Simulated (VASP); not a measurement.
# SbAs (P-1) in VASP: a series of runs

SbAs is run at these levels: PBEsol; tasks: electric field gradients.

All numbers are computed with VASP 6.6.1; they aren't measurements. Logs are shortened: lines on timing, memory, paths and dates and some standing lists are left out, and cuts for length are marked.

### 1 The cell of the first run

The typed cell holds 2 atoms: a = 4.360 Å, b = 4.270 Å, c = 4.256 Å, α = 55.81°, β = 56.22°, γ = 55.60°.

### 2 Electric field gradients, PBEsol (equal xy, yz and zx shear strains of +2 %)

INCAR reads:

```
PREC = Accurate ; ENCUT = 520
EDIFF = 1E-8 ; ISMEAR = -1
SIGMA = 0.05 ; LREAL = F
LASPH = T ; NELM = 60
ALGO = Normal ; ISIF = 2
LWAVE = F ; LCHARG = F
GGA = PS ; LEFG = T
NBANDS = 12
```

KPOINTS reads:

```
Automatic mesh
0
Gamma
  11 11 11
```

POSCAR reads:

```
SbAs
1.0
    2.0604927715      1.2183118850      3.6440780996
   -1.9650049495      1.1780569078      3.6038231224
    0.0128820781     -2.2879988929      3.5890887781
Sb As
1 1
Direct
    0.5000000000      0.5000000000      0.5000000000
    0.0000000000      0.0000000000      0.0000000000
```

Potentials or basis: VASP PAW PBE potentials, release 64 (Sb, As).

Launch:

```
cat potpaw_PBE.64/Sb/POTCAR potpaw_PBE.64/As/POTCAR > POTCAR
mpirun -np 1 vasp_std > vasp.out
```

OUTCAR:

```text
PREC = Accurate
   ENCUT = 520
   EDIFF = 1E-8
   ISMEAR = -1
   LREAL = F
   LASPH = T
   NELM = 60
   ISIF = 2
   GGA = PS

 ion  position               nearest neighbor table
   1  0.500  0.500  0.500-   2 2.92   2 2.92   2 2.94   2 2.94   2 2.97   2 2.97
   2  0.000  0.000  0.000-   1 2.92   1 2.92   1 2.94   1 2.94   1 2.97   1 2.97

  LATTYP: Found a triclinic cell.
 ALAT       =     3.9907138470
 B/A-ratio  =     1.0088170701
 C/A-ratio  =     1.0665679193
 COS(alpha) =     0.0060827428
 COS(beta)  =     0.4652628183
 COS(gamma) =     0.4868514561

  Lattice vectors:

 A1 = (   1.9778870276,  -3.4660558007,  -0.0147343443)
 A2 = (   4.0254977210,   0.0402549772,   0.0402549772)
 A3 = (   0.0128820781,  -2.2879988929,   3.5890887781)

Analysis of symmetry for initial positions (statically):
=====================================================================
 Subroutine PRICEL returns:
 Original cell was already a primitive cell.

 Routine SETGRP: Setting up the symmetry group for a
 triclinic supercell.

 Subroutine GETGRP returns: Found  2 space group operations
 (whereof  2 operations were pure point group operations)
 out of a pool of  2 trial point group operations.

The static configuration has the point symmetry S_2 .

Analysis of symmetry for dynamics (positions and initial velocities):
=====================================================================
 Subroutine PRICEL returns:
 Original cell was already a primitive cell.

 Routine SETGRP: Setting up the symmetry group for a
 triclinic supercell.

 Subroutine GETGRP returns: Found  2 space group operations
 (whereof  2 operations were pure point group operations)
 out of a pool of  2 trial point group operations.

The dynamic configuration has the point symmetry S_2 .

 Subroutine INISYM returns: Found  2 space group operations
 (whereof  2 operations are pure point group operations),
 and found     1 'primitive' translations

----------------------------------------------------------------------------------------

                                     Primitive cell

  volume of cell :      50.6790

  direct lattice vectors                    reciprocal lattice vectors
     2.060492771  1.218311885  3.644078100     0.246131563  0.140077865  0.088414451
    -1.965004949  1.178056908  3.603823122    -0.250799812  0.144997978  0.093334564
[... 136 lines left out ...]
 fundamental gap:      0.0087119206
 Fermi energy:         6.2221450371

 k-point     1 :       0.0000    0.0000    0.0000
  band No.  band energies     occupation
      1      -7.1222      2.00000
      2       1.0743      2.00000
      3       3.7992      2.00000
      4       4.7778      2.00000
      5       5.1965      2.00000
      6       9.5850      0.00000
      7       9.9683      0.00000
      8      10.2837      0.00000
      9      10.9149      0.00000
     10      11.9766      0.00000
     11      12.2462      0.00000
     12      13.8708      0.00000
[... 331 lines left out ...]
 k-point    24 :      -0.4545    0.1818    0.0000
  band No.  band energies     occupation
      1      -4.6200      2.00000
      2      -3.3018      2.00000
      3       2.7786      2.00000
      4       3.7777      2.00000
      5       4.4535      2.00000
      6       7.5472      0.00000
      7       8.2997      0.00000
      8       9.9676      0.00000
      9      13.5806      0.00000
     10      14.1654      0.00000
     11      16.1343      0.00000
     12      16.4918      0.00000

 [... further k-points ...]

------------------------ aborting loop because EDIFF is reached ----------------------------------------

  FORCE on cell =-STRESS in cart. coord.  units (eV):
  Direction    XX          YY          ZZ          XY          YZ          ZX
  --------------------------------------------------------------------------------------
  -------------------------------------------------------------------------------------
  Total       -0.7318182     -0.9574250     -2.0577020     -0.0696815     -0.2911513     -0.1739192
  in kB      -23.1358780    -30.2682664    -65.0526943     -2.2029287     -9.2045294     -5.4983253
  external PRESSURE =     -39.4856129 kB  Pullay stress =       0.0000000 kB

 VOLUME and BASIS-vectors are now :
 -----------------------------------------------------------------------------
  energy-cutoff  :      520.00
  volume of cell :       50.68
      direct lattice vectors                 reciprocal lattice vectors
     2.060492771  1.218311885  3.644078100     0.246131563  0.140077865  0.088414451
    -1.965004949  1.178056908  3.603823122    -0.250799812  0.144997978  0.093334564
     0.012882078 -2.287998893  3.589088778     0.001926818 -0.287817273  0.095135450

 POSITION                                       TOTAL-FORCE (eV/Angst)
 -----------------------------------------------------------------------------------
      0.05418      0.05418      5.41850        -0.000000     -0.000000      0.000000
      0.00000      0.00000      0.00000         0.000000      0.000000     -0.000000
 -----------------------------------------------------------------------------------
    total drift:                               -0.000000     -0.000000     -0.000000

  FREE ENERGIE OF THE ION-ELECTRON SYSTEM (eV)
  ---------------------------------------------------
  free  energy   TOTEN  =        -9.5464102537 eV

  energy  without entropy=       -9.5387062566  energy(sigma->0) =       -9.54255826

 Electric field gradients (V/A^2)
---------------------------------------------------------------------
 ion       V_xx      V_yy      V_zz      V_xy      V_xz      V_yz
---------------------------------------------------------------------
   1     -14.148   -11.685    25.833     4.618     1.122     3.622
   2     -16.470   -22.943    39.413     7.103     5.467     1.603
---------------------------------------------------------------------

 Electric field gradients after diagonalization (V/A^2)
 (convention: |V_zz| > |V_xx| > |V_yy|)
----------------------------------------------------------------------
 ion       V_xx      V_yy      V_zz     asymmetry (V_yy - V_xx)/ V_zz
----------------------------------------------------------------------
   1     -17.737    -8.503    26.240       0.352
   2     -27.552   -12.474    40.026       0.377
----------------------------------------------------------------------

           NMR quadrupolar parameters

 Cq : quadrupolar parameter    Cq=e*Q*V_zz/h
 eta: asymmetry parameters     (V_yy - V_xx)/ V_zz
 Q  : nuclear electric quadrupole moment in mb (millibarn)
----------------------------------------------------------------------
 ion       Cq(MHz)       eta       Q (mb)
----------------------------------------------------------------------
   1       0.063       0.352       1.000
   2       0.097       0.377       1.000
----------------------------------------------------------------------
```

Wall time 2 min (1 thread of Intel Xeon Platinum 8559C (Emerald Rapids), shared host); peak memory 0.55 GiB.

Results:

```yaml
Free_energy: -9.5464 eV
Pressure: -3.9 GPa
Band_gap_on_the_k_mesh: zero (bands 5 and 6 overlap by 1.19 eV)
Largest_electric_field_gradient_by_atom: Sb +26.2; As +40.0 V/Å²
```

Stress tensor (GPa, compression positive):
```
-2.31 -0.22 -0.55
-0.22 -3.03 -0.92
-0.55 -0.92 -6.51
```

Levels at points of the mesh, in eV from the Fermi level:
| k point | band 3 | band 4 | band 5 | band 6 | band 7 | band 8 |
| --- | --- | --- | --- | --- | --- | --- |
| (0.00, 0.00, 0.00) | -2.42 | -1.44 | -1.03 | 3.36 | 3.75 | 4.06 |

Electric field gradients, principal values (V/Å²):
```
atom    least   middle  greatest (by size)
1 Sb   -8.503  -17.737              26.240
2 As  -12.474  -27.552              40.026
```

Caveat: the cell differs from its parent crystal (equal xy, yz and zx shear strains of +2 %); the cell stands under tension; without QUAD_EFG the Cq values of the log hold for a quadrupole moment of 1 mb, not for the nuclei; the PAW data sets were made with another functional, which shifts forces and pressure a little; spin-orbit coupling is left out, which moves the levels of the heavy elements.

### 3 Electric field gradients, PBEsol (equal xy, yz and zx shear strains of +2 %)

INCAR reads:

```
SYSTEM = SbAs
PREC     = Accurate       ! precision mode
ENCUT    = 520            ! plane-wave cutoff, eV
EDIFF    = 1E-8           ! SCF threshold, eV
ISMEAR   = -1             ! smearing method
SIGMA    = 0.05           ! smearing width, eV
LREAL    = .FALSE.        ! projectors in reciprocal space
LASPH    = .TRUE.         ! aspherical terms in the spheres
NELM     = 80             ! most SCF steps
ALGO     = Normal         ! electronic algorithm
ISIF     = 2              ! what is computed and relaxed
LWAVE    = .FALSE.        ! write WAVECAR
LCHARG   = .FALSE.        ! write CHGCAR
GGA      = PS             ! functional
LEFG     = .TRUE.       
NBANDS   = 12             ! bands
```

KPOINTS reads:

```
regular mesh
0
G
  11 11 11
  0 0 0
```

POSCAR is that of step 2.

Potentials or basis: VASP PAW PBE potentials, release 64 (Sb, As).

Launch:

```
cat potpaw_PBE.64/Sb/POTCAR potpaw_PBE.64/As/POTCAR > POTCAR
mpirun -np 1 vasp_std > vasp.out
```

OUTCAR:

```text
SYSTEM = SbAs
   PREC = Accurate
   ENCUT = 520
   EDIFF = 1E-8
   ISMEAR = -1
   LREAL = .FALSE.
   LASPH = .TRUE.
   NELM = 80
   ISIF = 2
   GGA = PS

 ion  position               nearest neighbor table
   1  0.500  0.500  0.500-   2 2.92   2 2.92   2 2.94   2 2.94   2 2.97   2 2.97
   2  0.000  0.000  0.000-   1 2.92   1 2.92   1 2.94   1 2.94   1 2.97   1 2.97

  LATTYP: Found a triclinic cell.
 ALAT       =     3.9907138470
 B/A-ratio  =     1.0088170701
 C/A-ratio  =     1.0665679193
 COS(alpha) =     0.0060827428
 COS(beta)  =     0.4652628183
 COS(gamma) =     0.4868514561

  Lattice vectors:

 A1 = (   1.9778870276,  -3.4660558007,  -0.0147343443)
 A2 = (   4.0254977210,   0.0402549772,   0.0402549772)
 A3 = (   0.0128820781,  -2.2879988929,   3.5890887781)

Analysis of symmetry for initial positions (statically):
=====================================================================
 Subroutine PRICEL returns:
 Original cell was already a primitive cell.

 Routine SETGRP: Setting up the symmetry group for a
 triclinic supercell.

 Subroutine GETGRP returns: Found  2 space group operations
 (whereof  2 operations were pure point group operations)
 out of a pool of  2 trial point group operations.

The static configuration has the point symmetry S_2 .

Analysis of symmetry for dynamics (positions and initial velocities):
=====================================================================
 Subroutine PRICEL returns:
 Original cell was already a primitive cell.

 Routine SETGRP: Setting up the symmetry group for a
 triclinic supercell.

 Subroutine GETGRP returns: Found  2 space group operations
 (whereof  2 operations were pure point group operations)
 out of a pool of  2 trial point group operations.

The dynamic configuration has the point symmetry S_2 .

 Subroutine INISYM returns: Found  2 space group operations
 (whereof  2 operations are pure point group operations),
 and found     1 'primitive' translations

----------------------------------------------------------------------------------------

                                     Primitive cell

  volume of cell :      50.6790

  direct lattice vectors                    reciprocal lattice vectors
     2.060492771  1.218311885  3.644078100     0.246131563  0.140077865  0.088414451
    -1.965004949  1.178056908  3.603823122    -0.250799812  0.144997978  0.093334564
     0.012882078 -2.287998893  3.589088778     0.001926818 -0.287817273  0.095135450

  length of vectors
     4.359956365  4.270433658  4.256367364     0.296681091  0.304362120  0.303138993

  position of ions in fractional coordinates (direct lattice)
     0.500000000  0.500000000  0.500000000
     0.000000000  0.000000000  0.000000000

  ion indices of the primitive-cell ions
   primitive index   ion index
                 1           1
                 2           2

----------------------------------------------------------------------------------------
[... 86 lines left out ...]
   EFERMI_NEDOS =   21; number of points for ismear=-14 and -15
   IALGO  =     38    algorithm
   IMIX   =      4    mixing-type and parameters
     AMIX     =   0.40;   BMIX     =  1.00
     AMIX_MAG =   1.60;   BMIX_MAG =  1.00
  volume/ion in A,a.u.               =      25.34       171.00
  Fermi-wavevector in a.u.,A,eV,Ry     =   0.953086  1.801072 12.359172  0.908374
  Thomas-Fermi vector in A             =   2.081709
   LORBIT       =      0    0 simple, 1 ext, 2 COOP (PROOUT), +10 PAW based schemes
   GGA     = PS    functional components
   LHFCALC =     F    Hartree Fock is set to
   AEXX    =    0.0000 exact exchange contribution
   IVDW    =     0    specifies the selected vdW correction
   LEPSILON=     F    determine dielectric tensor
   LRPA    =     F    only Hartree local field effects (RPA)
 non-spin polarized calculation
  energy-cutoff  :      520.00
  volume of cell :       50.68
 maximum number of plane-waves:      1388
   NGX = 17   NGY = 15   NGZ = 15

 number of electron      10.0000000 magnetization

 Free energy of the ion-electron system (eV)
  ---------------------------------------------------
  ext. energy  EPLUGINS =         0.00000000
  ---------------------------------------------------
  free energy    TOTEN  =        -9.54641025 eV

  energy without entropy =       -9.53870626  energy(sigma->0) =       -9.54255826

 E-fermi :   6.2221     XC(G=0): -10.0065

 val. band max:        6.2150143495   @ k =   0.1818  -0.1818   0.4545
 cond. band min:       6.2237262701   @ k =  -0.1818   0.1818   0.0000
 fundamental gap:      0.0087119206
 Fermi energy:         6.2221450371

 k-point     1 :       0.0000    0.0000    0.0000
  band No.  band energies     occupation
      1      -7.1222      2.00000
      2       1.0743      2.00000
      3       3.7992      2.00000
      4       4.7778      2.00000
      5       5.1965      2.00000
      6       9.5850      0.00000
      7       9.9683      0.00000
      8      10.2837      0.00000
      9      10.9149      0.00000
     10      11.9766      0.00000
     11      12.2462      0.00000
     12      13.8708      0.00000
[... 331 lines left out ...]
 k-point    24 :      -0.4545    0.1818    0.0000
  band No.  band energies     occupation
      1      -4.6200      2.00000
      2      -3.3018      2.00000
      3       2.7786      2.00000
      4       3.7777      2.00000
      5       4.4535      2.00000
      6       7.5472      0.00000
      7       8.2997      0.00000
      8       9.9676      0.00000
      9      13.5806      0.00000
     10      14.1654      0.00000
     11      16.1343      0.00000
     12      16.4918      0.00000

 [... further k-points ...]

------------------------ aborting loop because EDIFF is reached ----------------------------------------

  FORCE on cell =-STRESS in cart. coord.  units (eV):
  Direction    XX          YY          ZZ          XY          YZ          ZX
  --------------------------------------------------------------------------------------
  -------------------------------------------------------------------------------------
  Total       -0.7318182     -0.9574250     -2.0577020     -0.0696815     -0.2911513     -0.1739192
  in kB      -23.1358780    -30.2682664    -65.0526943     -2.2029287     -9.2045294     -5.4983253
  external PRESSURE =     -39.4856129 kB  Pullay stress =       0.0000000 kB

 VOLUME and BASIS-vectors are now :
 -----------------------------------------------------------------------------
  energy-cutoff  :      520.00
  volume of cell :       50.68
      direct lattice vectors                 reciprocal lattice vectors
     2.060492771  1.218311885  3.644078100     0.246131563  0.140077865  0.088414451
    -1.965004949  1.178056908  3.603823122    -0.250799812  0.144997978  0.093334564
     0.012882078 -2.287998893  3.589088778     0.001926818 -0.287817273  0.095135450

 POSITION                                       TOTAL-FORCE (eV/Angst)
 -----------------------------------------------------------------------------------
      0.05418      0.05418      5.41850        -0.000000     -0.000000      0.000000
      0.00000      0.00000      0.00000         0.000000      0.000000     -0.000000
 -----------------------------------------------------------------------------------
    total drift:                               -0.000000     -0.000000     -0.000000

  FREE ENERGIE OF THE ION-ELECTRON SYSTEM (eV)
  ---------------------------------------------------
  free  energy   TOTEN  =        -9.5464102537 eV

  energy  without entropy=       -9.5387062566  energy(sigma->0) =       -9.54255826

 Electric field gradients (V/A^2)
---------------------------------------------------------------------
 ion       V_xx      V_yy      V_zz      V_xy      V_xz      V_yz
---------------------------------------------------------------------
   1     -14.148   -11.685    25.833     4.618     1.122     3.622
   2     -16.470   -22.943    39.413     7.103     5.467     1.603
---------------------------------------------------------------------

 Electric field gradients after diagonalization (V/A^2)
 (convention: |V_zz| > |V_xx| > |V_yy|)
----------------------------------------------------------------------
 ion       V_xx      V_yy      V_zz     asymmetry (V_yy - V_xx)/ V_zz
----------------------------------------------------------------------
   1     -17.737    -8.503    26.240       0.352
   2     -27.552   -12.474    40.026       0.377
----------------------------------------------------------------------

           NMR quadrupolar parameters

 Cq : quadrupolar parameter    Cq=e*Q*V_zz/h
 eta: asymmetry parameters     (V_yy - V_xx)/ V_zz
 Q  : nuclear electric quadrupole moment in mb (millibarn)
----------------------------------------------------------------------
 ion       Cq(MHz)       eta       Q (mb)
----------------------------------------------------------------------
   1       0.063       0.352       1.000
   2       0.097       0.377       1.000
----------------------------------------------------------------------
```

It took 2.1 min on 1 thread of Intel Xeon Platinum 8559C (Emerald Rapids), shared host; peak memory 0.55 GiB.

What came out:

- Free energy: -9.5464 eV
- Pressure: -3.9 GPa
- Band gap on the k mesh: zero (bands 5 and 6 overlap by 1.19 eV)
- Largest electric field gradient by atom: Sb +26.2; As +40.0 V/Å²

Levels at points of the mesh, in eV from the Fermi level:
```tsv
k point	band 1	band 2	band 3	band 4	band 5	band 6	band 7	band 8	band 9	band 10
(0.00, 0.00, 0.00)	-13.34	-5.15	-2.42	-1.44	-1.03	3.36	3.75	4.06	4.69	5.75
```

Electric field gradients, principal values (V/Å²):
| atom | least | middle | greatest (by size) |
| --- | --- | --- | --- |
| 1 Sb | -8.503 | -17.737 | 26.240 |
| 2 As | -12.474 | -27.552 | 40.026 |

Caveat: the cell differs from its parent crystal (equal xy, yz and zx shear strains of +2 %); the cell stands under tension; without QUAD_EFG the Cq values of the log hold for a quadrupole moment of 1 mb, not for the nuclei; the PAW data sets were made with another functional, which shifts forces and pressure a little; spin-orbit coupling is left out, which moves the levels of the heavy elements.
